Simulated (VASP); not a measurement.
# Si30C (a cell with a defect) in VASP: notebook

Si30C (a cell with a defect) is run at these levels: LDA, PBE; tasks: single point.

All numbers are computed with VASP 6.6.1; they aren't measurements. Logs are shortened: lines on timing, memory, paths and dates and some standing lists are left out, and cuts for length are marked.

## 1. The cell of the first run

The cell holds a defect, 31 atoms: a = 9.474 Å, b = 9.474 Å, c = 9.474 Å, α = 109.47°, β = 109.47°, γ = 109.47°.

## 2. Single point, LDA

The input, INCAR:

```
PREC = Accurate
ENCUT = 520
EDIFF = 1E-6
ISMEAR = -1
SIGMA = 0.01
LREAL = Auto
LASPH = True
NELM = 120
ALGO = Normal
ISIF = 2
LWAVE = False
LCHARG = False
NBANDS = 83
NELECT = 126.0
GGA_COMPAT = False
```

The input, KPOINTS:

```
Automatic mesh
0
Gamma
  1 1 1
  0.25 0.25 0.25
```

The input, POSCAR:

```
Si30C
1.0
   -5.4697269702      5.4697269702      5.4697269702
    5.4697269702     -5.4697269702      5.4697269702
    5.4697269702      5.4697269702     -5.4697269702
Si C
30 1
Direct
   -0.0067435125      0.0002917479      0.2417774313
   -0.0029665384      0.2459198451      0.0025264699
    0.0002775897      0.5007871029      0.7486092527
   -0.0005748712      0.7490472214      0.4988245517
    0.2462366546      0.0001618793     -0.0028324815
    0.2515596795      0.2584851352      0.7537891782
    0.2507530490      0.7580801897      0.2564362587
    0.4933114941     -0.0038022311      0.7412341897
    0.5114211335      0.2895016721      0.4985757145
    0.5119410487      0.5010276350      0.2893807488
    0.4933902482      0.7427907083     -0.0000121350
    0.7483752092      0.0023575826      0.5013547604
    0.7506387372      0.2510887509      0.2504576011
    0.7463017156      0.4982038134     -0.0006385640
    0.7220672584      0.7102411758      0.7101263698
   -0.0003443260      0.0022696787      0.5000983204
    0.0055257980      0.2604582416      0.2613752129
   -0.0012110586      0.4996466025      0.0002265047
   -0.0059005927      0.7486244845      0.7478843518
    0.2557142728      0.0171933734      0.2555802018
    0.2562365593      0.2594764592      0.0139332673
    0.2461393063      0.5032432056      0.7392574308
    0.2427306908      0.7372738340      0.4960518295
    0.4976580823     -0.0010837126     -0.0024831280
    0.4968487456      0.2555231057      0.7400142924
    0.4994417285      0.7440291895      0.2599555414
    0.7414865986     -0.0144913877      0.7437647442
    0.7457620181      0.2517899714      0.4992604208
    0.7455147367      0.5004568872      0.2508672883
    0.7388720691      0.7398732076     -0.0173514004
    0.5683179854      0.5002321819      0.4993460986
```

Potentials or basis: VASP PAW LDA potentials, release 64 (Si, C).

Started as:

```
cat potpaw_LDA.64/Si/POTCAR potpaw_LDA.64/C/POTCAR > POTCAR
mpirun -np 1 vasp_std > vasp.out
```

OUTCAR:

```text
PREC = Accurate
   ENCUT = 520
   EDIFF = 1E-6
   ISMEAR = -1
   LREAL = Auto
   LASPH = True
   NELM = 120
   ISIF = 2
   NELECT = 126.0

 ion  position               nearest neighbor table
   1  0.993  0.000  0.242-  17 2.37  20 2.39  16 2.42  30 2.44
   2  0.997  0.246  0.003-  21 2.38  17 2.38  18 2.41  27 2.45
   3  0.000  0.501  0.749-  22 2.35  19 2.37  28 2.38  18 2.39
   4  0.999  0.749  0.499-  23 2.35  29 2.37  19 2.38  16 2.39
   5  0.246  0.000  0.997-  20 2.37  21 2.38  19 2.38  24 2.38
   6  0.252  0.258  0.754-  25 2.38  22 2.38  16 2.41  21 2.45
[... 8 lines left out ...]
  15  0.722  0.710  0.710-  31 1.88  19 2.36  30 2.45  27 2.45
  16  1.000  0.002  0.500-  12 2.38   4 2.39   6 2.41   1 2.42
  17  0.006  0.260  0.261-  13 2.35   1 2.37   2 2.38
  18  0.999  0.500  0.000-  14 2.38   3 2.39   2 2.41   7 2.42
  19  0.994  0.749  0.748-  15 2.36   3 2.37   5 2.38   4 2.38
  20  0.256  0.017  0.256-   5 2.37   1 2.39   7 2.44   9 2.45
  21  0.256  0.259  0.014-   5 2.38   2 2.38   6 2.45  10 2.45
  22  0.246  0.503  0.739-   3 2.35  11 2.37   6 2.38
  23  0.243  0.737  0.496-   4 2.35   7 2.37   8 2.39
  24  0.498  0.999  0.998-   5 2.38  13 2.39   8 2.41  11 2.42
  25  0.497  0.256  0.740-  14 2.38   6 2.38   8 2.45   9 2.45
  26  0.499  0.744  0.260-  12 2.37   7 2.39  11 2.44  10 2.45
  27  0.741  0.986  0.744-  12 2.38   8 2.38   2 2.45  15 2.45
  28  0.746  0.252  0.499-   9 2.36  13 2.37   3 2.38  12 2.38
  29  0.746  0.500  0.251-  10 2.36   4 2.37  13 2.38  14 2.38
  30  0.739  0.740  0.983-  14 2.37  11 2.39   1 2.44  15 2.45
  31  0.568  0.500  0.499-  10 1.88   9 1.88  15 1.88

  LATTYP: Found a body centered cubic cell.
 ALAT       =    10.9394539404

  Lattice vectors:

 A1 = (  -5.4697269702,   5.4697269702,   5.4697269702)
 A2 = (   5.4697269702,  -5.4697269702,   5.4697269702)
 A3 = (   5.4697269702,   5.4697269702,  -5.4697269702)

Analysis of symmetry for initial positions (statically):
=====================================================================
 Subroutine PRICEL returns:
 Original cell was already a primitive cell.

 Routine SETGRP: Setting up the symmetry group for a
 body centered cubic supercell.

 Subroutine GETGRP returns: Found  1 space group operations
 (whereof  1 operations were pure point group operations)
 out of a pool of 48 trial point group operations.

The static configuration has the point symmetry C_1 .

Analysis of symmetry for dynamics (positions and initial velocities):
=====================================================================
[... 150 lines left out ...]
   ISIF   =      2    stress and relaxation
   ISYM   =      2    0-nonsym 1-usesym 2-fastsym
   POTIM  = 0.5000    time-step for ionic-motion
   TEBEG  =    0.0;   TEEND  =   0.0 temperature during run
   PSTRESS=    0.0 pullay stress
   NELECT =     126.0000    total number of electrons
   NUPDOWN=      -1.0000    fix difference up-down
   EMIN   =  10.00;   EMAX   =-10.00  energy-range for DOS
   EFERMI =   0.00;   METHOD = LEGACY
   ISMEAR =    -1;   SIGMA  =   0.01  broadening in eV -4-tet -1-fermi 0-gaus
   EFERMI_NEDOS =   21; number of points for ismear=-14 and -15
   IALGO  =     38    algorithm
   IMIX   =      4    mixing-type and parameters
     AMIX     =   0.40;   BMIX     =  1.00
     AMIX_MAG =   1.60;   BMIX_MAG =  1.00
  volume/ion in A,a.u.               =      21.12       142.49
  Fermi-wavevector in a.u.,A,eV,Ry     =   0.945249  1.786261 12.156736  0.893495
  Thomas-Fermi vector in A             =   2.073132
   LORBIT       =      0    0 simple, 1 ext, 2 COOP (PROOUT), +10 PAW based schemes
   GGA     = CA    functional components
   LHFCALC =     F    Hartree Fock is set to
   AEXX    =    0.0000 exact exchange contribution
   IVDW    =     0    specifies the selected vdW correction
   LEPSILON=     F    determine dielectric tensor
   LRPA    =     F    only Hartree local field effects (RPA)
 non-spin polarized calculation
  energy-cutoff  :      520.00
  volume of cell :      654.57
 maximum number of plane-waves:     17604
 NGX is ok and might be reduce to    70
   NGX = 35   NGY = 35   NGZ = 35

 number of electron     126.0000001 magnetization

 Free energy of the ion-electron system (eV)
  ---------------------------------------------------
  ext. energy  EPLUGINS =         0.00000000
  ---------------------------------------------------
  free energy    TOTEN  =      -170.15298151 eV

  energy without entropy =     -170.12896453  energy(sigma->0) =     -170.14097302

 E-fermi :   5.5700     XC(G=0):  -9.3993

 val. band max:        5.5609438510   @ k =   0.2500   0.2500   0.2500
 cond. band min:       5.5790382961   @ k =   0.2500   0.2500   0.2500
 fundamental gap:      0.0180944452
 Fermi energy:         5.5699910736

 k-point     1 :       0.2500    0.2500    0.2500
  band No.  band energies     occupation
      1      -6.9624      2.00000
      2      -5.8553      2.00000
      3      -5.8482      2.00000
      4      -5.7055      2.00000
      5      -4.9981      2.00000
      6      -4.1052      2.00000
[... 67 lines left out ...]
     74       6.7969      0.00000
     75       6.8154      0.00000
 [bands above 75 left out]

------------------------ aborting loop because EDIFF is reached ----------------------------------------

  FORCE on cell =-STRESS in cart. coord.  units (eV):
  Direction    XX          YY          ZZ          XY          YZ          ZX
  --------------------------------------------------------------------------------------
  -------------------------------------------------------------------------------------
  Total       -4.6366237     -4.4105630     -4.6984679     -3.8748021      3.9397265     -4.1783857
  in kB      -11.3489452    -10.7956223    -11.5003195     -9.4842540      9.6431676    -10.2273276
  external PRESSURE =     -11.2149623 kB  Pullay stress =       0.0000000 kB

 VOLUME and BASIS-vectors are now :
 -----------------------------------------------------------------------------
  energy-cutoff  :      520.00
  volume of cell :      654.57
      direct lattice vectors                 reciprocal lattice vectors
    -5.469726970  5.469726970  5.469726970     0.000000000  0.091412241  0.091412241
     5.469726970 -5.469726970  5.469726970     0.091412241  0.000000000  0.091412241
     5.469726970  5.469726970 -5.469726970     0.091412241  0.091412241  0.000000000

 POSITION                                       TOTAL-FORCE (eV/Angst)
 -----------------------------------------------------------------------------------
     -4.10879      6.75370      4.11198         0.002275      0.063626      0.022637
     -4.09457      4.12221      6.78480         0.003234      0.004360     -0.047541
      6.83234      1.35704     -1.35400        -0.016291     -0.022051     -0.021508
      1.35894      4.09793      6.83523         0.020900      0.018399     -0.019475
      4.10827      6.80020     -4.10650         0.012664     -0.003630      0.003253
      4.16090      4.08514     -1.33322         0.048061     -0.005314      0.003720
[... 23 lines left out ...]
      5.38030      5.36934      2.71351         0.030748     -0.010924     -0.030686
      2.35888      3.10370      3.11339        -0.075757      0.079697      0.081211
 -----------------------------------------------------------------------------------
    total drift:                               -0.017361      0.031730      0.003598

  FREE ENERGIE OF THE ION-ELECTRON SYSTEM (eV)
  ---------------------------------------------------
  free  energy   TOTEN  =      -170.1529815089 eV

  energy  without entropy=     -170.1289645280  energy(sigma->0) =     -170.14097302
```

OSZICAR:

```text
N       E                     dE             d eps       ncg     rms          rms(c)
DAV:   1     0.336765745400E+03    0.33677E+03   -0.47746E+04   166   0.125E+03
DAV:   2    -0.137472527414E+03   -0.47424E+03   -0.44794E+03   193   0.184E+02
DAV:   3    -0.175604248063E+03   -0.38132E+02   -0.37159E+02   204   0.464E+01
[... 13 lines left out ...]
DAV:  17    -0.170153065742E+03   -0.75649E-04   -0.13695E-03   196   0.294E-02    0.890E-02
DAV:  18    -0.170153003517E+03    0.62225E-04   -0.25157E-04   196   0.145E-02    0.466E-02
DAV:  19    -0.170152989665E+03    0.13852E-04   -0.40891E-05   196   0.734E-03    0.289E-02
DAV:  20    -0.170152981515E+03    0.81502E-05   -0.61937E-05   204   0.716E-03    0.472E-03
DAV:  21    -0.170152981509E+03    0.59335E-08   -0.20607E-06   108   0.308E-03
   1 F= -.17015298E+03 E0= -.17014097E+03  d E =-.240170E-01
```

stdout:

```text
POSCAR found type information on POSCAR SiC
 POSCAR found :  2 types and      31 ions
 scaLAPACK will be used
 LDA part: xc-table for (Slater(with rela. corr.)+CA(PZ))
 , standard interpolation
 POSCAR, INCAR and KPOINTS ok, starting setup
 FFT: planning ... GRIDC
 FFT: planning ... GRID_SOFT
 FFT: planning ... GRID
 WAVECAR not read
 entering main loop
 the old and the new charge density differ
 old charge density:   124.00000 new  126.00000
    0.202E+01
```

Wall time 1.7 min (1 thread of Intel Xeon (Emerald Rapids), shared host); peak memory 0.51 GiB.

What came out:

- Free energy: -170.1530 eV
- Largest force: 0.137 eV/Å

Forces on the atoms (eV/Å):
```
Si   0.002  0.064  0.023
Si   0.003  0.004 -0.048
Si  -0.016 -0.022 -0.022
Si   0.021  0.018 -0.019
Si   0.013 -0.004  0.003
Si   0.048 -0.005  0.004
Si  -0.065  0.026 -0.006
Si  -0.006 -0.049 -0.004
Si   0.030 -0.007  0.114
Si   0.008  0.109 -0.030
Si  -0.026 -0.003  0.069
Si   0.003  0.003 -0.011
Si   0.019 -0.019  0.015
Si   0.000 -0.014 -0.002
Si  -0.113 -0.030 -0.009
Si  -0.035 -0.036 -0.014
Si  -0.056 -0.112 -0.029
Si   0.038 -0.012  0.034
Si  -0.020 -0.036 -0.002
Si   0.011 -0.027 -0.030
Si  -0.022  0.043 -0.027
Si   0.026  0.055 -0.118
Si   0.118 -0.029  0.058
Si   0.015  0.038 -0.036
Si   0.029  0.024  0.044
Si   0.028 -0.031 -0.012
Si  -0.047 -0.029  0.024
Si   0.036 -0.004  0.019
Si   0.001  0.017 -0.037
Si   0.031 -0.011 -0.031
C   -0.076  0.080  0.081
```

Levels at points of the mesh, in eV from the Fermi level:
| k point | band 59 | band 60 | band 61 | band 62 | band 63 | band 64 | band 65 | band 66 | band 67 | band 68 |
| --- | --- | --- | --- | --- | --- | --- | --- | --- | --- | --- |
| (0.25, 0.25, 0.25) | -1.14 | -1.12 | -1.10 | -0.36 | -0.01 | 0.01 | 0.66 | 0.82 | 0.82 | 0.98 |

Caveat: the k points lie up to 0.81 Å⁻¹ apart, too coarse for converged energies, forces and pressures; the cell carries a net charge on a neutralising background, which shifts energy and pressure; the cell is charged against a uniform background, so pressure and absolute levels hang on convention.

## 3. Single point, PBE

The input, INCAR:

```
SYSTEM = Si30C
PREC = Accurate
ENCUT = 520
EDIFF = 1E-6
ISMEAR = -1
SIGMA = 0.01
LREAL = Auto
LASPH = .True.
NELM = 120
ALGO = Normal
ISIF = 2
LWAVE = .False.
LCHARG = .False.
GGA = PE
NBANDS = 83
GGA_COMPAT = .False.
```

The input, KPOINTS:

```
Automatic mesh
0
Gamma
  1 1 1
  0 0 0
```

The input, POSCAR:

```
Si30C
1.0
   -5.4697269702      5.4697269702      5.4697269702
    5.4697269702     -5.4697269702      5.4697269702
    5.4697269702      5.4697269702     -5.4697269702
Si C
30 1
Direct
   -0.0014123152     -0.0030150929      0.2460536742
   -0.0014444440      0.2453179564     -0.0023413117
   -0.0052174132      0.4997550039      0.7466908658
   -0.0051670347      0.7459545167      0.5004347670
    0.2475222845     -0.0014505637     -0.0007202752
    0.2529950292      0.2513817046      0.7548942433
    0.2529920343      0.7541830496      0.2521859191
    0.5012497259      0.0023661953      0.7487181114
    0.5118953313      0.2902151295      0.5005174505
    0.5118846711      0.4998114810      0.2909741491
    0.5013654147      0.7481349738      0.0032503635
    0.7487546647      0.0009218639      0.5004713213
    0.7485523540      0.2534995356      0.2542282961
    0.7487160939      0.4997114191      0.0016485964
    0.7212916152      0.7091600437      0.7098821857
    0.0000669603      0.0007783263      0.5004691624
   -0.0146807229      0.2396722097      0.2403645348
    0.0000646052      0.4997706449      0.0015325875
   -0.0059115986      0.7497659782      0.7504452962
    0.2596160679      0.0175540007      0.2591473263
    0.2596186947      0.2584286111      0.0183148944
    0.2454310183      0.4997891636      0.7606181938
    0.2453640413      0.7593881668      0.5004194082
    0.4989760068     -0.0012955694     -0.0006007300
    0.5009303069      0.2587998088      0.7418407322
    0.5009326904      0.7411433959      0.2595920256
    0.7417804050     -0.0180788137      0.7413028057
    0.7441005203      0.2496947346      0.5004663548
    0.7440860790      0.4997377941      0.2504507392
    0.7417950719      0.7405781679     -0.0173516401
    0.5666733642      0.4996181452      0.5003633351
```

Potentials or basis: VASP PAW PBE potentials, release 64 (Si, C).

Started as:

```
cat potpaw_PBE.64/Si/POTCAR potpaw_PBE.64/C/POTCAR > POTCAR
mpirun -np 1 vasp_gam > vasp.out
```

It took 2.5 min on 1 thread of Intel Xeon 8481C, shared host; peak memory 0.65 GiB.

Results (log left out):

```
Free energy   : -163.9090 eV
Pressure      : -1.9 GPa
Largest force : 0.451 eV/Å
```

Forces in eV/Å, atoms in the order of the input:
```
Si  -0.077  0.080  0.008
Si  -0.077  0.010  0.080
Si  -0.052  0.257  0.053
Si  -0.051  0.053  0.259
Si  -0.151  0.071  0.074
Si  -0.081  0.078  0.009
Si  -0.083  0.007  0.080
Si  -0.006  0.082  0.079
Si  -0.019  0.013 -0.376
Si  -0.018 -0.376  0.012
Si  -0.008  0.079  0.083
Si  -0.072  0.072  0.154
Si  -0.256  0.051  0.053
Si  -0.071  0.150  0.073
Si   0.375  0.016  0.018
Si  -0.038  0.037  0.181
Si   0.442  0.030  0.031
Si  -0.040  0.180  0.040
Si  -0.113  0.040  0.042
Si   0.290  0.052 -0.223
Si   0.290 -0.224  0.048
Si  -0.031 -0.440  0.028
Si  -0.031  0.033 -0.448
Si  -0.184  0.038  0.039
Si  -0.051 -0.292 -0.222
Si  -0.047 -0.219 -0.294
Si   0.220  0.049 -0.293
Si  -0.041  0.041  0.113
Si  -0.040  0.114  0.043
Si   0.221 -0.291  0.047
C   -0.200  0.210  0.211
```

Stress tensor (GPa, compression positive):
```
-1.87 -1.47 -1.47
-1.47 -1.86  1.47
-1.47  1.47 -1.87
```

Levels at points of the mesh, in eV from the Fermi level:
| k point | band 59 | band 60 | band 61 | band 62 | band 63 | band 64 | band 65 | band 66 |
| --- | --- | --- | --- | --- | --- | --- | --- | --- |
| (0.00, 0.00, 0.00) | -1.38 | -1.00 | -1.00 | -0.12 | 0.13 | 0.13 | 0.25 | 0.25 |

Caveat: the k points lie up to 0.81 Å⁻¹ apart, too coarse for converged energies, forces and pressures.

(Continued in part 2 of 2.)
